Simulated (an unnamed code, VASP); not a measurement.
## LiCuAuO2: VASP beside the unnamed code

```
CELL_PARAMETERS angstrom
2.77731 -1.62209 0.00000
2.77731 1.62209 0.00000
-1.99618 0.00000 7.13880
ATOMIC_POSITIONS crystal
Au 0.98375 0.98375 0.94830
Cu 0.53811 0.53811 0.63867
O 0.87808 0.87808 0.65117
O 0.08049 0.08049 0.22148
Li 0.42581 0.42581 0.24872
```

Change from the starting cell: volume scaled by 0.94.

Alike in both runs: task single point; functional PBE; k mesh 9 × 9 × 4; occupations fermi-dirac, width 0.05 eV; no spin polarisation.

|  | VASP | unnamed code |
| --- | --- | --- |
| version | VASP 6.6.1 | unnamed code |
| potentials or method | VASP PAW PBE potentials, release 64 (Au, Cu, O, Li_sv) | unnamed-code PAW |
| plane-wave cutoff (eV) | 520 | 420 |
| valence electrons in the cell | 37 | 53 |

|  | VASP | unnamed code | unnamed code less VASP |
| --- | --- | --- | --- |
| gap on the k mesh at the Fermi level (eV) | none | none | - |
| rms of the force components (eV/Å) | 0.150 | 0.130 | -0.0192 |

Atom by atom the forces differ by 0.030 eV/Å (rms over components). A gap of «none» marks a metal or a gap that the smearing closes. The two sets of potentials don't hold the same shells in valence.

Caveats: an odd number of electrons without spin polarisation forces a metal; a magnetic or distorted state may lie lower; the run has no spin polarisation; semilocal functionals often make such compounds metallic where correlation or magnetic order opens a gap, which also shifts bond lengths. Spin-orbit coupling is left out, which matters for the levels of Au.

Time and hardware:

|  | VASP | unnamed code |
| --- | --- | --- |
| wall time | not given | 12 s |
| run on | 1 core | 2 threads |
| processor | Intel Xeon 6975P-C (Granite Rapids) | Arm Neoverse V1 |
| launch command | `mpirun -np 1 vasp_std > vasp.out` | `dft run input.yaml --threads 2 --pin off --max-ram 5120MiB --backend cpu --events-out ev --progress --plain --runs-dir out` |

Each run was timed once on a shared host, so it is rough. A time includes anything else that the run computed. The unnamed code was a development build.
